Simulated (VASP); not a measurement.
# LaNiSn in VASP: notebook, part 2 of 2

VASP 6.6.1. The steps go on from the part before.

**3. Single point, PBEsol**

INCAR reads:

```
ALGO = Normal ; EDIFF = 1E-7
ENCUT = 520 ; GGA = PS
ISIF = 2 ; ISMEAR = 0
LASPH = True ; LCHARG = False
LREAL = Auto ; LWAVE = False
NBANDS = 120 ; NELM = 60
PREC = Accurate ; SIGMA = 0.05
```

KPOINTS reads:

```
k-points
0
Gamma
  2 2 2
```

POSCAR reads:

```
LaNiSn
1.0
    7.5375556684      0.0000000000      0.0000000000
    0.0000000000      7.5375556684      0.0000000000
    0.0000000000      0.0000000000      7.5375556684
La Ni Sn
6 6 6
Direct
    0.7349561266      0.9569696172      0.1339456643
    0.7069493848      0.4417776845      0.5224666698
    0.2661359932      0.4543224041      0.5826619142
    0.2631249567      0.9346513068      0.1030371913
    0.3722698661      0.9358460551      0.5899887286
    0.2079776020      0.4137517426      0.0911990292
    0.6459103841      0.7435907965      0.7599896346
    0.3599592716      0.6667973858      0.3034157861
    0.3512504119      0.1846129130      0.3681388067
    0.6455296959      0.7301003774      0.3977535069
    0.3539091678      0.6824032599      0.8583368650
    0.5602010219      0.2760095397      0.1824334087
    0.9654606224      0.1657852899      0.7952745716
    0.0005248911      0.1569500388      0.3936408213
    0.5584701437      0.2268662561      0.8529598022
    0.6186476352      0.5770415125      0.0572833658
   -0.0014670039      0.7276082312      0.3865703931
    0.9886602120      0.7295641023      0.8039111463
```

Potentials or basis: VASP PAW PBE potentials, release 64 (La, Ni, Sn_d).

The run is started by

```
cat potpaw_PBE.64/La/POTCAR potpaw_PBE.64/Ni/POTCAR potpaw_PBE.64/Sn_d/POTCAR > POTCAR
mpirun -np 1 vasp_std > vasp.out
```

OUTCAR:

```text
EDIFF = 1E-7
   ENCUT = 520
   GGA = PS
   ISIF = 2
   ISMEAR = 0
   LASPH = True
   LREAL = Auto
   NELM = 60
   PREC = Accurate

 ion  position               nearest neighbor table
   1  0.735  0.957  0.134-  10 2.71  12 2.77  16 3.05  14 3.18  15 3.22  17 3.25   7 3.31  13 3.47
                             4 3.57  18 3.58
   2  0.707  0.442  0.522-  10 2.41   7 2.93  12 3.06  15 3.18  14 3.23  17 3.24   3 3.35  13 3.51
                            18 3.70  16 3.71
   3  0.266  0.454  0.583-   9 2.68   8 2.74  11 2.78  17 3.24  14 3.33   2 3.35  18 3.39  15 3.46
                            13 3.53
   4  0.263  0.935  0.103-   8 2.62  11 2.74   9 2.83  17 3.31  14 3.39  18 3.43   1 3.57   6 3.64
                            15 3.66  13 3.67
   5  0.372  0.936  0.590-   9 2.52  11 2.79   7 2.83  10 2.96   8 2.96  15 3.27  17 3.57  14 3.58
                            18 3.66
   6  0.208  0.414  0.091-   8 2.74  11 2.90   9 2.92  12 2.93  16 3.34  14 3.37  13 3.44  15 3.49
                            17 3.61  18 3.62   4 3.64
   7  0.646  0.744  0.760-  11 2.37  16 2.58  18 2.61  10 2.73   5 2.83   2 2.93   1 3.31
   8  0.360  0.667  0.303-  10 2.32   4 2.62   3 2.74   6 2.74  16 2.78  17 2.83   5 2.96
   9  0.351  0.185  0.368-  12 2.22   5 2.52  14 2.66   3 2.68   4 2.83   6 2.92
  10  0.646  0.730  0.398-   8 2.32   2 2.41  17 2.66   1 2.71   7 2.73  16 2.82   5 2.96
  11  0.354  0.682  0.858-   7 2.37  16 2.62   4 2.74   3 2.78   5 2.79  18 2.81   6 2.90
  12  0.560  0.276  0.182-   9 2.22  16 2.50  15 2.51   1 2.77   6 2.93   2 3.06
  13  0.965  0.166  0.795-  14 3.04  15 3.13  18 3.29   6 3.44   1 3.47   2 3.51   3 3.53   4 3.67

  14  0.001  0.157  0.394-   9 2.66  13 3.04   1 3.18   2 3.23  17 3.24   3 3.33   6 3.37   4 3.39
                             5 3.58
  15  0.558  0.227  0.853-  12 2.51  16 3.09  13 3.13   2 3.18   1 3.22   5 3.27   3 3.46   6 3.49
                             4 3.66
  16  0.619  0.577  0.057-  12 2.50   7 2.58  11 2.62   8 2.78  10 2.82   1 3.05  15 3.09   6 3.34
                            18 3.57   2 3.71
  17  0.999  0.728  0.387-  10 2.66   8 2.83  18 3.15  14 3.24   3 3.24   2 3.24   1 3.25   4 3.31
                             5 3.57   6 3.61
  18  0.989  0.730  0.804-   7 2.61  11 2.81  17 3.15  13 3.29   3 3.39   4 3.43  16 3.57   1 3.58
                             6 3.62   5 3.66   2 3.70

  LATTYP: Found a simple cubic cell.
 ALAT       =     7.5375556684

  Lattice vectors:

 A1 = (   7.5375556684,   0.0000000000,   0.0000000000)
 A2 = (   0.0000000000,   7.5375556684,   0.0000000000)
 A3 = (   0.0000000000,   0.0000000000,   7.5375556684)

Analysis of symmetry for initial positions (statically):
=====================================================================
 Subroutine PRICEL returns:
 Original cell was already a primitive cell.

 Routine SETGRP: Setting up the symmetry group for a
 simple cubic supercell.

 Subroutine GETGRP returns: Found  1 space group operations
 (whereof  1 operations were pure point group operations)
 out of a pool of 48 trial point group operations.

The static configuration has the point symmetry C_1 .

Analysis of symmetry for dynamics (positions and initial velocities):
=====================================================================
 Subroutine PRICEL returns:
 Original cell was already a primitive cell.

 Routine SETGRP: Setting up the symmetry group for a
 simple cubic supercell.

 Subroutine GETGRP returns: Found  1 space group operations
 (whereof  1 operations were pure point group operations)
 out of a pool of 48 trial point group operations.

The dynamic configuration has the point symmetry C_1 .

 Subroutine INISYM returns: Found  1 space group operations
[... 96 lines left out ...]
   total plane-waves  NPLWV = 175616
   dimension x,y,z NGX =    56 NGY =   56 NGZ =   56
   dimension x,y,z NGXF=   112 NGYF=  112 NGZF=  112
   ions per type =               6   6   6
   NGX,Y,Z   is equivalent  to a cutoff of  12.35, 12.35, 12.35 a.u.
   NGXF,Y,Z  is equivalent  to a cutoff of  24.70, 24.70, 24.70 a.u.
 SYSTEM =  unknown system
   PREC   = accura    normal or accurate (medium, high low for compatibility)
   ISTART =      0    job   : 0-new  1-cont  2-samecut
   ICHARG =      2    charge: 1-file 2-atom 10-const
   ISPIN  =      1    spin polarized calculation?
   LNONCOLLINEAR =      F non collinear calculations
   LSORBIT =      F    spin-orbit coupling
   LASPH  =      T    aspherical Exc in radial PAW
   ENCUT  =  520.0 eV  38.22 Ry    6.18 a.u.  14.01 14.01 14.01*2*pi/ulx,y,z
   NELM   =     60;   NELMIN=  2; NELMDL= -5     # of ELM steps
   EDIFF  = 0.1E-06   stopping-criterion for ELM
   LREAL  =      T    real-space projection
   EDIFFG = 0.1E-05   stopping-criterion for IOM
   NSW    =      0    number of steps for IOM
   IBRION =     -1    ionic relax: 0-MD 1-quasi-New 2-CG
   NFREE  =      0    steps in history (QN), initial steepest desc. (CG)
   ISIF   =      2    stress and relaxation
   ISYM   =      2    0-nonsym 1-usesym 2-fastsym
   POTIM  = 0.5000    time-step for ionic-motion
   TEBEG  =    0.0;   TEEND  =   0.0 temperature during run
   PSTRESS=    0.0 pullay stress
   NELECT =     210.0000    total number of electrons
   NUPDOWN=      -1.0000    fix difference up-down
   EMIN   =  10.00;   EMAX   =-10.00  energy-range for DOS
   EFERMI =   0.00;   METHOD = LEGACY
   ISMEAR =     0;   SIGMA  =   0.05  broadening in eV -4-tet -1-fermi 0-gaus
   EFERMI_NEDOS =   21; number of points for ismear=-14 and -15
   IALGO  =     38    algorithm
   IMIX   =      4    mixing-type and parameters
     AMIX     =   0.40;   BMIX     =  1.00
     AMIX_MAG =   1.60;   BMIX_MAG =  1.00
  volume/ion in A,a.u.               =      23.79       160.55
  Fermi-wavevector in a.u.,A,eV,Ry     =   1.290974  2.439587 22.675648  1.666613
  Thomas-Fermi vector in A             =   2.422772
   LORBIT       =      0    0 simple, 1 ext, 2 COOP (PROOUT), +10 PAW based schemes
   GGA     = PS    functional components
   LHFCALC =     F    Hartree Fock is set to
   AEXX    =    0.0000 exact exchange contribution
   IVDW    =     0    specifies the selected vdW correction
   LEPSILON=     F    determine dielectric tensor
   LRPA    =     F    only Hartree local field effects (RPA)
 non-spin polarized calculation
 Gauss-broadening in eV      SIGMA  =   0.05
  energy-cutoff  :      520.00
  volume of cell :      428.24
 maximum number of plane-waves:     11536
   NGX = 29   NGY = 29   NGZ = 29

 number of electron     209.9999995 magnetization

 Free energy of the ion-electron system (eV)
  ---------------------------------------------------
  ext. energy  EPLUGINS =         0.00000000
  ---------------------------------------------------
  free energy    TOTEN  =      -100.81681116 eV

  energy without entropy =     -100.80267350  energy(sigma->0) =     -100.80974233

 E-fermi :   8.3307     XC(G=0): -10.6854

 val. band max:        8.3087544438   @ k =   0.0000   0.5000   0.5000
 cond. band min:       8.3429839110   @ k =   0.5000   0.0000   0.5000
 fundamental gap:      0.0342294672
 Fermi energy:         8.3307258617

 k-point     1 :       0.0000    0.0000    0.0000
  band No.  band energies     occupation
      1     -24.1982      2.00000
      2     -24.0378      2.00000
      3     -23.9897      2.00000
      4     -23.9634      2.00000
      5     -23.8748      2.00000
      6     -23.8311      2.00000
[... 949 lines left out ...]
    116       9.5934      0.00000
    117       9.9207      0.00000
 [bands above 117 left out]

------------------------ aborting loop because EDIFF is reached ----------------------------------------

  FORCE on cell =-STRESS in cart. coord.  units (eV):
  Direction    XX          YY          ZZ          XY          YZ          ZX
  --------------------------------------------------------------------------------------
  -------------------------------------------------------------------------------------
  Total       -1.3798163      6.3493961     -1.2675625      3.1641076     -2.7940551      0.4778197
  in kB       -5.1622644     23.7548014     -4.7422926     11.8377789    -10.4533128      1.7876522
  external PRESSURE =       4.6167481 kB  Pullay stress =       0.0000000 kB

 VOLUME and BASIS-vectors are now :
 -----------------------------------------------------------------------------
  energy-cutoff  :      520.00
  volume of cell :      428.24
      direct lattice vectors                 reciprocal lattice vectors
     7.537555668  0.000000000  0.000000000     0.132669004  0.000000000  0.000000000
     0.000000000  7.537555668  0.000000000     0.000000000  0.132669004  0.000000000
     0.000000000  0.000000000  7.537555668     0.000000000  0.000000000  0.132669004

 POSITION                                       TOTAL-FORCE (eV/Angst)
 -----------------------------------------------------------------------------------
      5.53977      7.21321      1.00962         0.452803      0.876641     -0.198209
      5.32867      3.32992      3.93812         0.638080     -0.403298     -0.084107
      2.00601      3.42448      4.39185        -0.138637     -0.119321      0.695064
      1.98332      7.04499      0.77665        -0.238402      0.312283     -0.510937
      2.80600      7.05399      4.44707        -0.124839      0.109401      0.157340
      1.56764      3.11868      0.68742        -0.832075     -0.217410     -0.181194
[... 10 lines left out ...]
      7.52650      5.48439      2.91380         0.281616      0.086140      0.026043
      7.45208      5.49913      6.05953         0.211268      0.117354     -0.091986
 -----------------------------------------------------------------------------------
    total drift:                               -0.006013     -0.033671     -0.005682

  FREE ENERGIE OF THE ION-ELECTRON SYSTEM (eV)
  ---------------------------------------------------
  free  energy   TOTEN  =      -100.8168111609 eV

  energy  without entropy=     -100.8026734998  energy(sigma->0) =     -100.80974233
```

Wall time 26 min (1 thread of Intel Xeon Platinum 8488C (Sapphire Rapids), shared host); peak memory 0.6 GiB.

What came out:

* Free energy: -100.8168 eV
* Pressure: 0.5 GPa
* Largest force: 1.006 eV/Å
* Band gap on the k mesh: zero (bands 105 and 106 overlap by 0.11 eV)

Forces in eV/Å, atoms in the order of the input:
```
La   0.453  0.877 -0.198
La   0.638 -0.403 -0.084
La  -0.139 -0.119  0.695
La  -0.238  0.312 -0.511
La  -0.125  0.109  0.157
La  -0.832 -0.217 -0.181
Ni   0.259  0.017 -0.228
Ni  -0.119 -0.062 -0.062
Ni  -0.409  0.037 -0.092
Ni   0.206  0.353  0.114
Ni  -0.441 -0.075  0.172
Ni  -0.060  0.054 -0.032
Sn   0.211 -0.203  0.102
Sn   0.296 -0.224  0.157
Sn  -0.226 -0.293  0.007
Sn   0.034 -0.366  0.050
Sn   0.282  0.086  0.026
Sn   0.211  0.117 -0.092
```

Stress tensor (GPa, compression positive):
```
-0.52  1.18  0.18
 1.18  2.38 -1.05
 0.18 -1.05 -0.47
```

Caveat: the k points lie up to 0.42 Å⁻¹ apart; the PAW data sets were made with another functional, which shifts forces and pressure a little; spin-orbit coupling is left out, which moves the levels of the heavy elements. Spin polarisation is off, so any magnetic state and its effect on volume and gap are missing.

The gap in the log of VASP goes by the Fermi energy; the results here count the filled bands.